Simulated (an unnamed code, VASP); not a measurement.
**Te2Pt (Moncheite) in two plane-wave programs**

One calculation is typed for both programs; each brings its own data sets. How far apart do they land? The cell is taken from a series of runs on this material, whose earlier steps may have relaxed, scaled, displaced or heated it; both programs get it as it stands.

Main program and level: unnamed code; plane waves, with VASP 6.6.1 beside it; PBE with D3(BJ).

## Step 1: Starting point

Symmetry: P-3m1, No. 164, trigonal system. Conventional cell: a = 4.052 Å, b = 4.052 Å, c = 5.095 Å, α = 90.00°, β = 90.00°, γ = 120.00°. Nearest to Te lie 3 Pt at 2.71 Å. Nearest to Pt lie 6 Te at 2.71 Å. Farther neighbours and most contacts between anions are not listed.

## Step 2: unnamed code: relaxation of cell and atoms, PBE with D3(BJ)

The unnamed code runs on its PAW soft_1 files.

The relaxed volume is the usual yardstick between codes: in a stiff, nearly cubic crystal its relative difference is about their pressure difference at one cell divided by the bulk modulus.

Input file input.yaml:

```yaml
crystal:
  lattice:
    - [4.0518898007, 0.0, 0.0]
    - [-2.0259449003, 3.5090395008, 0.0]
    - [0.0, 0.0, 5.0951742175]
  atoms:
    - { symbol: Te, position: [0.3333333333, 0.6666666667, 0.2670222382] }
    - { symbol: Te, position: [0.6666666667, 0.3333333333, 0.7329777618] }
    - { symbol: Pt, position: [0.0, 0.0, 0.0] }
kpoints:
  mp_grid: { grid: [15, 15, 10] }
hamiltonian:
  xc: pbe
  dispersion: d3bj
  pseudopotentials: { kind: paw, paw: { folder: soft_1 } }
scf:
  occupations: { method: methfessel_paxton, width: 0.2 }
output:
  forces: true
  stress: true
  eigenvalues: true
relax:
  adjacent_minimum: "off"
  f_tol: 0.001
  max_steps: 60
  cell: { stress_tol: 0.01 }
```

Launch:

```bash
$ dft run input.yaml --threads 4 --pin off --max-ram 15360MiB --backend cpu --events-out ev --progress --plain --runs-dir out
```

Numbers of over 12 decimals in the logs are rounded to 6 here.

The log of the run:

```text
Engine: dft, x86_64-unknown-linux-gnu
Pseudopotentials: kind: paw
Pseudopotential: Te, paw, valence charge 16, recommended cutoff 420 eV (normal), soft_1/Te.paw
Pseudopotential: Pt, paw, valence charge 18, recommended cutoff 420 eV (normal), soft_1/Pt.paw
Functional definition: PBE
  parameter kappa = 0.804
  parameter beta = 0.066725
  exchange = pbe_x(kappa = kappa, mu = beta*pi^2/3)
  correlation = pbe_c(beta = beta)
Crystal: 3 atoms, lattice volume = 72.444 Å³
Basis set: ecut = 420 eV, 1409 PW (Γ), exchange–correlation on 60×60×72 points (8 copies of the dense FFT grid, shifted against one another)
Bands: 30, of which v1, the nominal top of the filled ones, is band 25 counted from 1 (24 counted from 0)
Symmetry: 12 space group operations
Space group: P-3m1 (ITA 164), of the structure as read, at distance tolerance 4.2e-5 Å
k-points: 238 of 2250
Non-local potential: Te, projectors of the file, l = 0: 2, l = 1: 2, l = 2: 2, l = 3: 1
Non-local potential: Pt, projectors of the file, l = 0: 3, l = 1: 2, l = 2: 2, l = 3: 1
PAW form: soft (Blöchl's): semilocal exchange-correlation on the pseudo side does not see the compensation charge
PAW one-centre angular grid: Te, 590 points (default); XC on 64 Gauss nodes
PAW one-centre angular grid: Pt, 590 points (default); XC on 64 Gauss nodes
Initial density: superposition of atomic densities (chi_scale 0.1, normalization cell, long waves kept (reshape's long-wave potential 0.00 eV rms))
Initial wavefunctions: pseudopotential atomic-orbital guess
Functional: x = pbe(κ = 0.804, μ = 0.219515), c = pbe(β = 0.066725)
SCF iter   1: F=—  HF=-26488.539045 eV  |F-HF|=—  |Δ(HF+E_count)|=         —  Δρ=7.65e-2  dr2=5.64e0  ethr=3.10e-3  ⟨swp⟩=7.1  Hψ=32146  notcnv=0
preconditioner: auto → Kerker (q_TF=auto, 2.565 Å⁻¹)  [metal: Δε(μ)=0.040 eV  Ē_g=8.759 eV  σ=0.200 eV  W_gap=0.17  n_scr=22 (ndim 8)  ℏωp=20.5 eV  f_vac=0.003  D(μ)=0.71/eV (n_scr^D=2)]
SCF iter   2: F=—  HF=-26487.803722 eV  |F-HF|=—  |Δ(HF+E_count)|=   7.35e-1  S|Δr|=    0.00e0  Δρ=3.58e-2  dr2=1.27e0  ethr=3.10e-3  ⟨swp⟩=2.0  Hψ=11220  notcnv=0  defer=52
SCF iter   3: F=—  HF=-26487.622741 eV  |F-HF|=—  |Δ(HF+E_count)|=   1.81e-1  S|Δr|=    0.00e0  Δρ=5.33e-3  dr2=1.50e-2  ethr=2.54e-3  ⟨swp⟩=2.0  Hψ=9684  notcnv=0  defer=52
SCF iter   4: F=—  HF=-26487.624248 eV  |F-HF|=—  |Δ(HF+E_count)|=   1.51e-3  S|Δr|=    0.00e0  Δρ=7.23e-4  dr2=4.83e-4  ethr=3.01e-5  ⟨swp⟩=2.3  Hψ=13657  notcnv=0  defer=56
SCF iter   5: F=—  HF=-26487.624302 eV  |F-HF|=—  |Δ(HF+E_count)|=   5.40e-5  S|Δr|=    0.00e0  Δρ=2.45e-4  dr2=7.03e-5  ethr=9.66e-7  ⟨swp⟩=2.9  Hψ=12905  notcnv=0  defer=56
SCF iter   6: F=—  HF=-26487.624311 eV  |F-HF|=—  |Δ(HF+E_count)|=   9.76e-6  S|Δr|=    0.00e0  Δρ=8.51e-5  dr2=9.76e-6  ethr=1.41e-7  ⟨swp⟩=3.0  Hψ=12590  notcnv=0  defer=56
[...]
SCF iter   2: F=—  HF=-26487.624328 eV  |F-HF|=—  |Δ(HF+E_count)|=   4.97e-6  S|Δr|=    0.00e0  Δρ=7.87e-7  dr2=1.82e-10  ethr=1.24e-12  ⟨swp⟩=4.0  Hψ=21740  notcnv=0
SCF iter   3: F=—  HF=-26487.624328 eV  |F-HF|=—  |Δ(HF+E_count)|=  6.55e-11  S|Δr|=    0.00e0  Δρ=5.32e-7  dr2=6.98e-11  ethr=1.00e-12  ⟨swp⟩=1.0  Hψ=7140  notcnv=0
SCF iter   4: F=—  HF=-26487.624328 eV  |F-HF|=—  |Δ(HF+E_count)|=  7.28e-12  S|Δr|=    0.00e0  Δρ=7.88e-8  dr2=1.64e-12  ethr=1.00e-12  ⟨swp⟩=2.0  Hψ=12035  notcnv=0
SCF iter   5: F=-26487.624328 eV  HF=-26487.624328 eV  |F-HF|=0.00e0  |Δ(HF+E_count)|=  7.28e-12  S|Δr|=    0.00e0  Δρ=2.21e-8  dr2=3.70e-13  ethr=1.00e-12  ⟨swp⟩=6.8  Hψ=33480  notcnv=0
SCF 4 converged in 5 iterations: F = -26487.624328 eV  dr2 = 3.70e-13
relax step   4: F+E_penalty+E_count = -26487.62432790 eV  Δ(F+E_penalty+E_count) = +3.142e-7 eV  max|allowed force component| = 5.184e-4 eV/Å  Δτ_max = 0.0000 Å  P = +0.000 GPa  Ω = 72.457 Å³  stress off target by 7.14e-3 GPa  SCF on the basis re-selected at this cell (its energy is not comparable with the rows above)  (5 SCF iters)
basis re-selected at this cell: Δ(F+E_penalty+E_count) = +3.142e-7 eV, ΔP = +0.000 GPa vs the last step (what re-selecting the basis moved, of the pressure what is left beyond the Pulay correction that the steps carried, after the strain that the cell walked since its last selection, with what the two solves' SCF thresholds leave and, on support functions, any second-order correction that the steps lacked; it is no m [...]
SCF converged after 5 iterations
Stability not checked: this state was not tested for a lower state beside it, because cold or Methfessel-Paxton smearing, or corrected tetrahedra, fill the levels in a way that the test cannot read (fill_not_monotonic; see scf.lower_state_search)
Free energy (F): -26487.624328 eV
Harris-Foulkes:  -26487.624328 eV  (|F-HF|=0.00e0)
Internal energy: -26487.623170 eV  (E = F + TS)
E sigma→0 (E₀):  -26487.624038 eV
Entropy (-TS):   -0.001158 eV (-0.386 meV/atom)
Fermi energy:    13.988486 eV
--- Per-component energies (eV) ---
  E_band       = -686.779058
  E_kinetic    = 943.473553
  E_local      = -5042.206069  (includes V_loc(G=0)·N_el)
  E_nonlocal   = 333.976798
  E_hartree    = 2331.375325
  E_xc         = -478.915653
  E_vxc        = -477.479786  (∫ρ·V_xc dr)
  E_paw        = -18825.130470  (= ΣΔE_a)
  E_vpaw       = -1107.295420  (= ΣTr[D̂ρ^β])
  E_aug_tail   = 0.001246  (compensation charges beyond the density's cutoff)
  E_ewald      = -5748.500006
  E_disp       = -1.697893  (pairwise vdW)
  E_smearing   = -0.001158  (= −TS)
  E_closure    = -0.000000  (closes the sum)
  Σ components = -26487.624328   (vs F -26487.624328, Δ=0.00e0)
--- Forces (eV/Å), atoms counted from 1 ---
  atom   1  Te     0.00000000    -0.00000000     0.00051845
  atom   2  Te    -0.00000000     0.00000000    -0.00051845
  atom   3  Pt     0.00000000     0.00000000     0.00000000
  max |Σ_I F_I| component: 4.21e-30 eV/Å
--- Stress (GPa, compression-positive) ---
        0.004244      -0.000000       0.000000
       -0.000000       0.004244      -0.000000
        0.000000      -0.000000      -0.007141
  P = ⅓ Tr σ = 0.0004 GPa (0.004 kbar)
--- Band table (eV; the first three rows and the last of 238) ---
  k-point 0: bands = [... 21 lower, 11.3468, 13.5090, 13.5090, 14.7682, 14.7682, 15.5935, 16.6143, 18.1935, ... 1 higher]
  k-point 1: bands = [... 21 lower, 11.3596, 13.3836, 13.3836, 14.9315, 14.9315, 15.2927, 16.6847, 18.4354, ... 1 higher]
  k-point 2: bands = [... 21 lower, 11.3992, 13.1290, 13.1290, 14.5921, 15.2990, 15.2990, 16.9517, 18.9106, ... 1 higher]
  k-point 237: bands = [... 21 lower, 10.0506, 10.5794, 11.3180, 11.3180, 16.6852, 16.6852, 19.8810, 20.8737, ... 1 higher]
--- Relaxed structure (3 steps of the walk, 2 accepted, 1 SCFs on fresh bases) ---
  F+E_penalty+E_count = -26487.62432790 eV   max|allowed force component| = 5.184e-4 eV/Å   (the final SCF, on the basis selected at the relaxed cell)
  cell:  # Å, volume = 72.4572 Å³
    - [4.053313, -2.8877763148293337e-11, 0]
    - [-2.026656, 3.510272, 0]
    - [0, 0, 5.092493]
  atoms:
    - { symbol: Te, position: [0.333333, 0.666667, 0.266860] }
    - { symbol: Te, position: [0.666667, 0.333333, 0.733140] }
    - { symbol: Pt, position: [0, 0, 0.0] }
```

Run time: 14 s. Hardware: 4 threads of Intel Xeon 6975P-C (Granite Rapids), shared host; peak memory 0.73 GiB.

## Step 3: VASP: relaxation of cell and atoms, PBE with D3(BJ)

The same cell, functional, mesh and smearing now go to VASP, with its own data sets.

Lines of VASP's logs that name or quote its potential files are left out.

Input file INCAR:

```
SYSTEM = Te2Pt
PREC = Accurate
ENCUT = 500
EDIFF = 1E-07
NELM = 120
ISMEAR = 1
SIGMA = 0.2
LREAL = .FALSE.
ALGO = Normal
GGA = PE
IVDW = 12
NBANDS = 17
LASPH = .TRUE.
LORBIT = 11
LWAVE = .FALSE.
LCHARG = .FALSE.
ISIF = 3
IBRION = 2
NSW = 80
EDIFFG = -0.005
GGA_COMPAT = .FALSE.
NELMIN = 4
KPAR = 2
```

Input file POSCAR:

```
Te2Pt
1.0
    4.0518900000      0.0000000000      0.0000000000
   -2.0259450000      3.5090400000      0.0000000000
    0.0000000000      0.0000000000      5.0951740000
Te Pt
2 1
Direct
    0.3333333333      0.6666666667      0.2670222842
    0.6666666667      0.3333333333      0.7329777158
    0.0000000000      0.0000000000      0.0000000000
```

Input file KPOINTS:

```
Automatic mesh
0
Gamma
15 15 10
0 0 0
```

PAW data sets: Te and Pt (PBE family, release 64).

Launch:

```bash
$ mpirun -np 2 vasp_std
```

The log of the run:

```text
[banner, memory and clock lines left out]
running    2 mpi-ranks, on    1 nodes
 distrk:  each k-point on    1 cores,    2 groups
 distr:  one band on    1 cores,    1 groups

 POSCAR found type information on POSCAR TePt
 POSCAR found :  2 types and       3 ions
 LDA part: xc-table for (Slater+PW92), standard interpolation
 POSCAR, INCAR and KPOINTS ok, starting setup
 FFT: planning ... GRIDC
 FFT: planning ... GRID_SOFT
 FFT: planning ... GRID
 WAVECAR not read
 entering main loop
       N       E                     dE             d eps       ncg     rms          rms(c)
DAV:   1     0.101879191953E+03    0.10188E+03   -0.91278E+03  8148   0.107E+03
DAV:   2    -0.960681104174E+01   -0.11149E+03   -0.10839E+03 10223   0.197E+02
DAV:   3    -0.138280071512E+02   -0.42212E+01   -0.41841E+01  9600   0.394E+01
DAV:   4    -0.138810303365E+02   -0.53023E-01   -0.53002E-01 10782   0.482E+00
DAV:   5    -0.138820036455E+02   -0.97331E-03   -0.97328E-03 10164   0.565E-01    0.131E+01
DAV:   6    -0.136407466985E+02    0.24126E+00   -0.21204E+00  8381   0.123E+01    0.871E+00
DAV:   7    -0.135426044998E+02    0.98142E-01   -0.53676E-01  8314   0.698E+00    0.385E+00
DAV:   8    -0.135177233496E+02    0.24881E-01   -0.72892E-02  8930   0.226E+00    0.919E-01
DAV:   9    -0.135167683272E+02    0.95502E-03   -0.71599E-03  9089   0.687E-01    0.412E-01
DAV:  10    -0.135168256502E+02   -0.57323E-04   -0.10606E-03  9476   0.211E-01    0.765E-02
DAV:  11    -0.135168091551E+02    0.16495E-04   -0.13811E-04  9657   0.849E-02    0.474E-02
DAV:  12    -0.135168118322E+02   -0.26771E-05   -0.85020E-06  9889   0.183E-02    0.334E-02
DAV:  13    -0.135168125374E+02   -0.70521E-06   -0.36517E-06  8548   0.129E-02    0.693E-03
DAV:  14    -0.135168119800E+02    0.55742E-06   -0.16638E-06  9870   0.101E-02    0.112E-03
DAV:  15    -0.135168120610E+02   -0.80940E-07   -0.10565E-07  6483   0.212E-03
   1 F= -.15214574E+02 E0= -.15214173E+02  d E =-.152146E+02
[...]
2 F= -.15214482E+02 E0= -.15214086E+02  d E =0.918103E-04
[...]
3 F= -.15214675E+02 E0= -.15214275E+02  d E =-.100316E-03
[...]
4 F= -.15214674E+02 E0= -.15214275E+02  d E =-.100195E-03
[...]
5 F= -.15214674E+02 E0= -.15214275E+02  d E =-.100282E-03
 curvature:  -0.17 expect dE=-0.261E-05 dE for cont linesearch -0.922E-09
 trial: gam= 0.03578 g(F)=  0.312E-05 g(S)=  0.119E-04 ort =-0.157E-05 (trialstep = 0.882E+00)
 search vector abs. value=  0.155E-04
 bond charge predicted
       N       E                     dE             d eps       ncg     rms          rms(c)
DAV:   1    -0.135133723813E+02    0.27810E-03   -0.85104E-04  8640   0.192E-01    0.291E-02
DAV:   2    -0.135133607177E+02    0.11664E-04   -0.68992E-05  8480   0.731E-02    0.167E-02
DAV:   3    -0.135133577237E+02    0.29940E-05   -0.72242E-06  9343   0.250E-02    0.565E-03
DAV:   4    -0.135133569938E+02    0.72989E-06   -0.32173E-06  9285   0.106E-02    0.522E-03
DAV:   5    -0.135133570105E+02   -0.16645E-07   -0.16659E-07  6889   0.283E-03
   6 F= -.15214685E+02 E0= -.15214288E+02  d E =-.108421E-04
 trial-energy change:   -0.000011  1 .order   -0.000011   -0.000013   -0.000009
 step:   2.6750(harm=  2.6750)  dis= 0.00067  next Energy=   -15.214695 (dE=-0.200E-04)
 reached required accuracy - stopping structural energy minimisation
```

Hardware: 2 MPI ranks of Intel Xeon 6975P-C (Granite Rapids), shared host.

From OUTCAR (step 3):

```text
ion  position               nearest neighbor table
   1  0.333  0.667  0.267-   3 2.71   3 2.71   3 2.71   2 3.33   2 3.33   2 3.33   2 3.59   2 3.59
                             2 3.59
   2  0.667  0.333  0.733-   3 2.71   3 2.71   3 2.71   1 3.33   1 3.33   1 3.33   1 3.59   1 3.59
                             1 3.59
   3  0.000  0.000  0.000-   1 2.71   2 2.71   2 2.71   1 2.71   2 2.71   1 2.71

  LATTYP: Found a hexagonal cell.
 ALAT       =     4.0518900000
 C/A-ratio  =     1.2574808299

 Subroutine GETGRP returns: Found 12 space group operations
 (whereof 12 operations were pure point group operations)

The static configuration has the point symmetry D_3d.

 Found    238 irreducible k-points:

   k-points           NKPTS =    238   k-points in BZ     NKDIM =    238   number of bands    NBANDS=     17

   dimension x,y,z NGX =    30 NGY =   30 NGZ =   40
   dimension x,y,z NGXF=    60 NGYF=   60 NGZF=   80

   ENCUT  =  500.0 eV  36.75 Ry    6.06 a.u.   7.39  7.39  9.29*2*pi/ulx,y,z

   NELECT =      22.0000    total number of electrons

 k-points in reciprocal lattice and weights: Automatic mesh
   0.00000000  0.00000000  0.00000000       0.000
   0.06666667  0.00000000  0.00000000       0.003
   0.13333333 -0.00000000  0.00000000       0.003
   0.20000000  0.00000000  0.00000000       0.003
   0.26666667 -0.00000000  0.00000000       0.003
   0.33333333  0.00000000  0.00000000       0.003
   0.40000000  0.00000000  0.00000000       0.003
   0.46666667  0.00000000  0.00000000       0.003
   0.06666667  0.06666667  0.00000000       0.003
[...]
0.33333333  0.26666667  0.50000000       0.005
   0.33333333  0.33333333  0.50000000       0.001

 Edisp (eV)   -1.70102

 average (electrostatic) potential at core
       1 -86.4146       2 -86.4146       3 -65.8730

 E-fermi :   8.8730

 k-point     1 :       0.0000    0.0000    0.0000
  band No.  band energies     occupation
    ...
      6       5.1795      2.00000
      7       5.1795      2.00000
      8       6.2275      2.00000
      9       8.3955      2.00377
     10       8.3955      2.00377
     11       9.6561     -0.00000
     12       9.6561     -0.00000
     13      10.4935     -0.00000
     14      11.4775     -0.00000
     15      13.0869      0.00000
    ...

 k-point     2 :       0.0667    0.0000    0.0000
  band No.  band energies     occupation
    ...
      6       5.1408      2.00000
      7       5.1562      2.00000
      8       6.1701      2.00000
      9       7.9991      2.00000
     10       8.1984      2.00002
     11       9.3314     -0.00557
     12       9.8367     -0.00000
     13      10.7510     -0.00000
     14      11.7878     -0.00000
     15      13.3437      0.00000
    ...

 k-point     3 :       0.1333   -0.0000    0.0000
  band No.  band energies     occupation
    ...
      7       5.0944      2.00000
      8       5.9713      2.00000
      9       7.2935      2.00000
     10       7.7825      2.00000
     11       8.8045      1.54341
     12      10.2029     -0.00000
     13      10.8842     -0.00000
     14      12.4860     -0.00000
     15      13.6178      0.00000
     16      14.8140      0.00000
    ...

 Edisp (eV)   -1.70133

  Total       0.00814     0.00814    -0.01340     0.00000     0.00000    -0.00000
  in kB       0.18039     0.18039    -0.29708     0.00000     0.00000    -0.00000
  external pressure =        0.02 kB  Pullay stress =        0.00 kB

  energy-cutoff  :      500.00
  volume of cell :       72.29
      direct lattice vectors                 reciprocal lattice vectors
     4.049827227 -0.000000000  0.000000000     0.246924114  0.142561690  0.000000000
    -2.024913614  3.507253586 -0.000000000     0.000000000  0.285123381  0.000000000
    -0.000000000 -0.000000000  5.089806101    -0.000000000  0.000000000  0.196471139

 POSITION                                       TOTAL-FORCE (eV/Angst)
 -----------------------------------------------------------------------------------
     -0.00000      2.33817      1.35904        -0.000000     -0.000000      0.004871
      2.02491      1.16908      3.73077         0.000000      0.000000     -0.004871
      0.00000      0.00000      0.00000         0.000000      0.000000      0.000000
 -----------------------------------------------------------------------------------
    total drift:                                0.000000     -0.000000     -0.000000

  FREE ENERGIE OF THE ION-ELECTRON SYSTEM (eV)
  ---------------------------------------------------
  free  energy   TOTEN  =       -15.2146853379 eV

  energy  without entropy=      -15.2134927188  energy(sigma->0) =      -15.21428780

 reached required accuracy - stopping structural energy minimisation

 total charge
# of ion       s       p       d       tot
------------------------------------------
    1        1.398   1.857   0.075   3.329
    2        1.398   1.857   0.075   3.329
    3        0.671   0.620   8.098   9.389
--------------------------------------------------
tot          3.467   4.333   8.247  16.047

[... 3 further parts left out ...]
```

The run keeps the 12 symmetry operations of its start, so it cannot find a distortion of lower symmetry.

## Step 4: Side by side

Known differences besides the potentials themselves: the data sets hold 50 valence electrons in the unnamed code (on its PAW soft_1 files) and 22 in VASP; the cutoff is 420 eV in the unnamed code and 500 eV in VASP; the unnamed code adds a Pulay correction to the stress that steers its cell, VASP none. Total energies have different zeros and are not compared.

The two programs side by side:

| quantity | unnamed code | VASP | difference |
| --- | --- | --- | --- |
| volume (Å³) | 72.46 | 72.29 | +0.23 % |
| edge a after relaxation, in the typed setting (Å) | 4.053 | 4.050 | +0.09 % |
| edge c after relaxation, in the typed setting (Å) | 5.093 | 5.090 | +0.05 % |

## Step 5: Outcome

```
difference in volume (relaxation of cell and atoms, PBE with D3(BJ)) : 0.23 %
```

In words: The difference in volume is 0.23 % (relaxation of cell and atoms, PBE with D3(BJ)), within the 1.2 % picked in this series as the mark of a large difference, as far as the stopping tolerances let one tell. The data sets hold unlike numbers of valence electrons (50 in the unnamed code and 22 in VASP), so part of the differences may come from the potentials. 1 further pair of this series is not shown here. Such differences can come from data sets, numerical settings and the points named under the comparisons, not from the functional's error against experiment.

[Lines on the potential files, build, host, timing and source positions are cut from VASP's logs without a mark.]

[Logs are printed without paths, hosts, clocks, repeated set-up lines and the standing remarks that a program may print on its own settings, such as how far it seeks lower states.]

[Hosts, paths, dates, database ids (printed as entryN), source tags and the programs' standing remarks are cut or masked in the printed files.]

[VASP runs that did not converge can be left out without a line of their own.]
